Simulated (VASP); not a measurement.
# TaO2F (P1) in VASP: further runs, part 2 of 2

VASP 6.6.1. Earlier steps stand in the parts before.

## Step 3: Single point, PBEsol (dynamics (nvt langevin) at 1800 K, volume x 1.06, from the last frame before)

Input file INCAR:

```
SYSTEM = TaO2F
ALGO = Normal
EDIFF = 1E-6
ENCUT = 520
GGA = PS
ISIF = 2
ISMEAR = -1
LASPH = .TRUE.
LCHARG = .FALSE.
LREAL = Auto
LWAVE = .FALSE.
NBANDS = 74
NELM = 100
PREC = Accurate
SIGMA = 0.1551
```

Input file KPOINTS:

```
Automatic mesh
0
Gamma
  2 2 2
  0.5 0.5 0.5
```

Input file POSCAR:

```
TaO2F
1.0
    4.0592499410     -4.0592499410      0.0000000000
    4.0592499410      4.0592499410      0.0000000000
    0.0000000000      0.0000000000      7.9259480397
Ta O F
4 8 4
Direct
    0.0134444789      0.0217711403      0.0129788890
    0.4858933371      0.5315677850      0.0091795959
    0.0261814378     -0.0047294452      0.5097666525
    0.5236893591      0.5170021631      0.5058747521
   -0.0203235822      0.0283496956      0.2525324403
    0.3975154335      0.4879853492      0.2742893328
   -0.0819118076     -0.0015085299      0.7432601085
    0.5119259790      0.4888948768      0.7435202667
    0.2452275702      0.2450430534      0.0092183294
    0.6885738845      0.7599533275      0.0079774684
    0.7396599233      0.2972789352      0.4987624168
    0.2351582223      0.7580464482      0.5181656477
    0.7988425318      0.3086992716     -0.0300805656
    0.2478342094      0.7847880880     -0.0099683974
    0.2928481905      0.1644508246      0.4930640449
    0.7248804687      0.8048989462      0.5106110941
```

Potentials or basis: VASP PAW PBE potentials, release 64 (Ta_pv, O, F).

Run with:

```sh
cat potpaw_PBE.64/Ta_pv/POTCAR potpaw_PBE.64/O/POTCAR potpaw_PBE.64/F/POTCAR > POTCAR
mpirun -np 1 vasp_std > vasp.out
```

OUTCAR:

```text
SYSTEM = TaO2F
   EDIFF = 1E-6
   ENCUT = 520
   GGA = PS
   ISIF = 2
   ISMEAR = -1
   LASPH = .TRUE.
   LREAL = Auto
   NELM = 100
   PREC = Accurate

 ion  position               nearest neighbor table
   1  0.013  0.022  0.013-   9 1.85   5 1.91  14 1.92  13 2.09   7 2.21  10 2.40
   2  0.486  0.532  0.009-  10 1.75  14 2.00   8 2.13   9 2.15   6 2.18  13 2.23
   3  0.026  0.995  0.510-  12 1.82  15 1.82   7 1.95  16 2.05   5 2.06  11 2.39
   4  0.524  0.517  0.506-  11 1.77   8 1.89   6 1.98  16 2.02  12 2.16  15 2.42
   5  0.980  0.028  0.253-   1 1.91   3 2.06
   6  0.398  0.488  0.274-   4 1.98   2 2.18
   7  0.918  0.998  0.743-   3 1.95   1 2.21
   8  0.512  0.489  0.744-   4 1.89   2 2.13
   9  0.245  0.245  0.009-   1 1.85   2 2.15
  10  0.689  0.760  0.008-   2 1.75   1 2.40
  11  0.740  0.297  0.499-   4 1.77   3 2.39
  12  0.235  0.758  0.518-   3 1.82   4 2.16
  13  0.799  0.309  0.970-   1 2.09   2 2.23
  14  0.248  0.785  0.990-   1 1.92   2 2.00
  15  0.293  0.164  0.493-   3 1.82   4 2.42
  16  0.725  0.805  0.511-   4 2.02   3 2.05

  LATTYP: Found a simple tetragonal cell.
 ALAT       =     5.7406463196
 C/A-ratio  =     1.3806717220

[... 195 lines left out ...]
  band No.  band energies     occupation
      1     -36.1719      2.00000
      2     -35.9612      2.00000
      3     -35.8081      2.00000
      4     -35.7538      2.00000
      5     -35.5740      2.00000
      6     -35.5303      2.00000
[... 289 lines left out ...]
     71       4.5149      0.00000
     72       4.7330      0.00000
 [bands above 72 left out]

------------------------ aborting loop because EDIFF is reached ----------------------------------------

  FORCE on cell =-STRESS in cart. coord.  units (eV):
  Direction    XX          YY          ZZ          XY          YZ          ZX
  --------------------------------------------------------------------------------------
  -------------------------------------------------------------------------------------
  Total       -1.1797815     -3.8492405    -30.9383012      1.0959841     -0.3053064      2.4296809
  in kB       -7.2366799    -23.6109152   -189.7729213      6.7226737     -1.8727238     14.9034571
  external PRESSURE =     -73.5401721 kB  Pullay stress =       0.0000000 kB

 VOLUME and BASIS-vectors are now :
 -----------------------------------------------------------------------------
  energy-cutoff  :      520.00
  volume of cell :      261.20
      direct lattice vectors                 reciprocal lattice vectors
     4.059249941 -4.059249941  0.000000000     0.123175465 -0.123175465  0.000000000
     4.059249941  4.059249941  0.000000000     0.123175465  0.123175465  0.000000000
     0.000000000  0.000000000  7.925948040     0.000000000  0.000000000  0.126167872

 POSITION                                       TOTAL-FORCE (eV/Angst)
 -----------------------------------------------------------------------------------
      0.14295      0.03380      0.10287         1.140667      3.911728     -0.821216
      4.13013      0.18540      0.07276        -2.014026     -2.373408     -0.249725
      4.14633      3.93377      4.04038        -2.796865      1.166876      1.684270
      4.22443     -0.02714      4.00954        -0.416952      0.746209     -0.331936
      4.09183     -3.86167      2.00156        -0.649902     -0.546692     -1.091313
      3.59447      0.36724      2.17400         1.971445     -0.666511     -2.696432
[... 8 lines left out ...]
      1.85629     -0.52120      3.90800         3.945920      0.921355      0.398671
      6.20976      0.32482      4.04708        -1.649350     -0.275445     -1.064344
 -----------------------------------------------------------------------------------
    total drift:                               -0.002295      0.000620      0.001707

  FREE ENERGIE OF THE ION-ELECTRON SYSTEM (eV)
  ---------------------------------------------------
  free  energy   TOTEN  =      -141.5204304421 eV

  energy  without entropy=     -141.5184252580  energy(sigma->0) =     -141.51942785
```

stdout:

```text
POSCAR found type information on POSCAR TaO F
 POSCAR found :  3 types and      16 ions
 scaLAPACK will be used
 -----------------------------------------------------------------------------
|                                                                             |
|                                                                             |
|     You enforced a specific xc type in the INCAR file but a different       |
|     I HOPE YOU KNOW WHAT YOU ARE DOING!                                     |
|                                                                             |
 -----------------------------------------------------------------------------

 LDA part: xc-table for (Slater+PW92), standard interpolation
 POSCAR, INCAR and KPOINTS ok, starting setup
 FFT: planning ... GRIDC
 FFT: planning ... GRID_SOFT
 FFT: planning ... GRID
 WAVECAR not read
 entering main loop
```

It took 2.4 min on 1 thread of Intel Xeon Platinum 8488C (Sapphire Rapids), shared host; peak memory 0.37 GiB.

What came out:

```
Free energy            : -141.5204 eV
Pressure               : -7.4 GPa
Largest force          : 4.157 eV/Å
Band gap on the k mesh : 2.39 eV, indirect (least direct gap 2.52 eV)
```

Forces in eV/Å, atoms in the order of the input:
```
Ta   1.141  3.912 -0.821
Ta  -2.014 -2.373 -0.250
Ta  -2.797  1.167  1.684
Ta  -0.417  0.746 -0.332
O   -0.650 -0.547 -1.091
O    1.971 -0.667 -2.696
O    1.886 -1.466  0.903
O   -0.565  1.569  2.852
O   -0.844 -0.204 -0.670
O    2.484 -0.355  0.733
O    0.803 -2.092 -0.778
O   -1.217 -0.057  0.071
F   -1.040  0.546  1.262
F   -1.038 -0.825 -0.201
F    3.946  0.921  0.399
F   -1.649 -0.275 -1.064
```

Caveat: the k points lie up to 0.55 Å⁻¹ apart; the PAW data sets were made with another functional, which shifts forces and pressure a little; spin-orbit coupling is left out, which moves the levels of the heavy elements.

## Step 4: Single point, PBEsol (dynamics (nvt langevin) at 1800 K, volume x 1.06, from the last frame before)

Input file INCAR:

```
SYSTEM = TaO2F
PREC = Accurate ; ENCUT = 520
EDIFF = 1E-7 ; ISMEAR = -1
SIGMA = 0.1551 ; LREAL = Auto
LASPH = .TRUE. ; NELM = 100
ALGO = Normal ; ISIF = 2
LWAVE = .FALSE. ; LCHARG = .TRUE.
GGA = PS ; LELF = .TRUE.
LVHAR = .TRUE. ; NBANDS = 74
```

KPOINTS is that of step 3.

Input file POSCAR:

```
TaO2F
1.0
    4.0592499410     -4.0592499410      0.0000000000
    4.0592499410      4.0592499410      0.0000000000
    0.0000000000      0.0000000000      7.9259480397
Ta O F
4 8 4
Direct
   -0.0034773666      0.0342840431      0.0165992761
    0.5000300621      0.5201133290      0.0121468119
    0.0307650433      0.0170708877      0.5077166769
    0.5342053413      0.5392033089      0.4951856838
   -0.0318355612      0.1024725026      0.2658399966
    0.4722770285      0.4678833596      0.2574362070
   -0.0506693362      0.0177960217      0.7520741961
    0.5008005246      0.5417696698      0.7399500944
    0.2630457635      0.2043977365      0.0051057615
    0.6893689821      0.7885062626      0.0214682205
    0.7452493796      0.3111467681      0.4616566979
    0.2572164846      0.7936732270      0.4915414510
    0.8064269379      0.3304385095     -0.0096750571
    0.2206589919      0.7229456285      0.0001021960
    0.1811690610      0.3281255206      0.5314831713
    0.7749786403      0.7749512954      0.4590571351
```

Run with:

```sh
cat potpaw_PBE.64/Ta_pv/POTCAR potpaw_PBE.64/O/POTCAR potpaw_PBE.64/F/POTCAR > POTCAR
mpirun -np 1 vasp_std > vasp.out
```

Wall time 2.7 min (1 thread of Intel Xeon Platinum 8488C (Sapphire Rapids), shared host); peak memory 0.37 GiB.

Results (log left out):

| Item | Value |
| --- | --- |
| Free energy | -142.4326 eV |
| Pressure | -12.5 GPa |
| Largest force | 3.382 eV/Å |
| Band gap on the k mesh | 2.32 eV, indirect (least direct gap 2.38 eV) |

Forces in eV/Å, atoms in the order of the input:
```
Ta   0.248  0.335 -0.062
Ta   1.747  0.255 -0.171
Ta   0.726  2.076  0.491
Ta  -1.788 -0.944  1.565
O   -0.945 -2.550 -2.011
O    0.384  1.285 -3.092
O    0.422 -0.766 -0.115
O   -0.215 -0.520  0.940
O    0.541  0.192 -0.464
O   -0.673 -0.878  0.237
O   -0.577  0.142  2.367
O    0.621  0.938 -0.168
F   -0.789  0.194  0.105
F   -0.378  1.251  0.340
F    0.278 -1.438 -0.158
F    0.400  0.428  0.196
```

Stress tensor (GPa, compression positive):
```
 -9.98  -1.28   1.06
 -1.28  -7.04  -1.07
  1.06  -1.07 -20.37
```

Levels at points of the mesh, in eV from the valence-band top:
```tsv
k point	band 56	band 57	band 58	band 59	band 60	band 61	band 62	band 63	band 64	band 65
(0.25, 0.25, 0.25)	-1.07	-0.87	-0.72	-0.66	-0.02	2.56	3.00	3.05	3.27	3.39
```

Caveat: the k points lie up to 0.55 Å⁻¹ apart; the PAW data sets were made with another functional, which shifts forces and pressure a little; spin-orbit coupling is left out, which moves the levels of the heavy elements. A k mesh can miss the band edges.
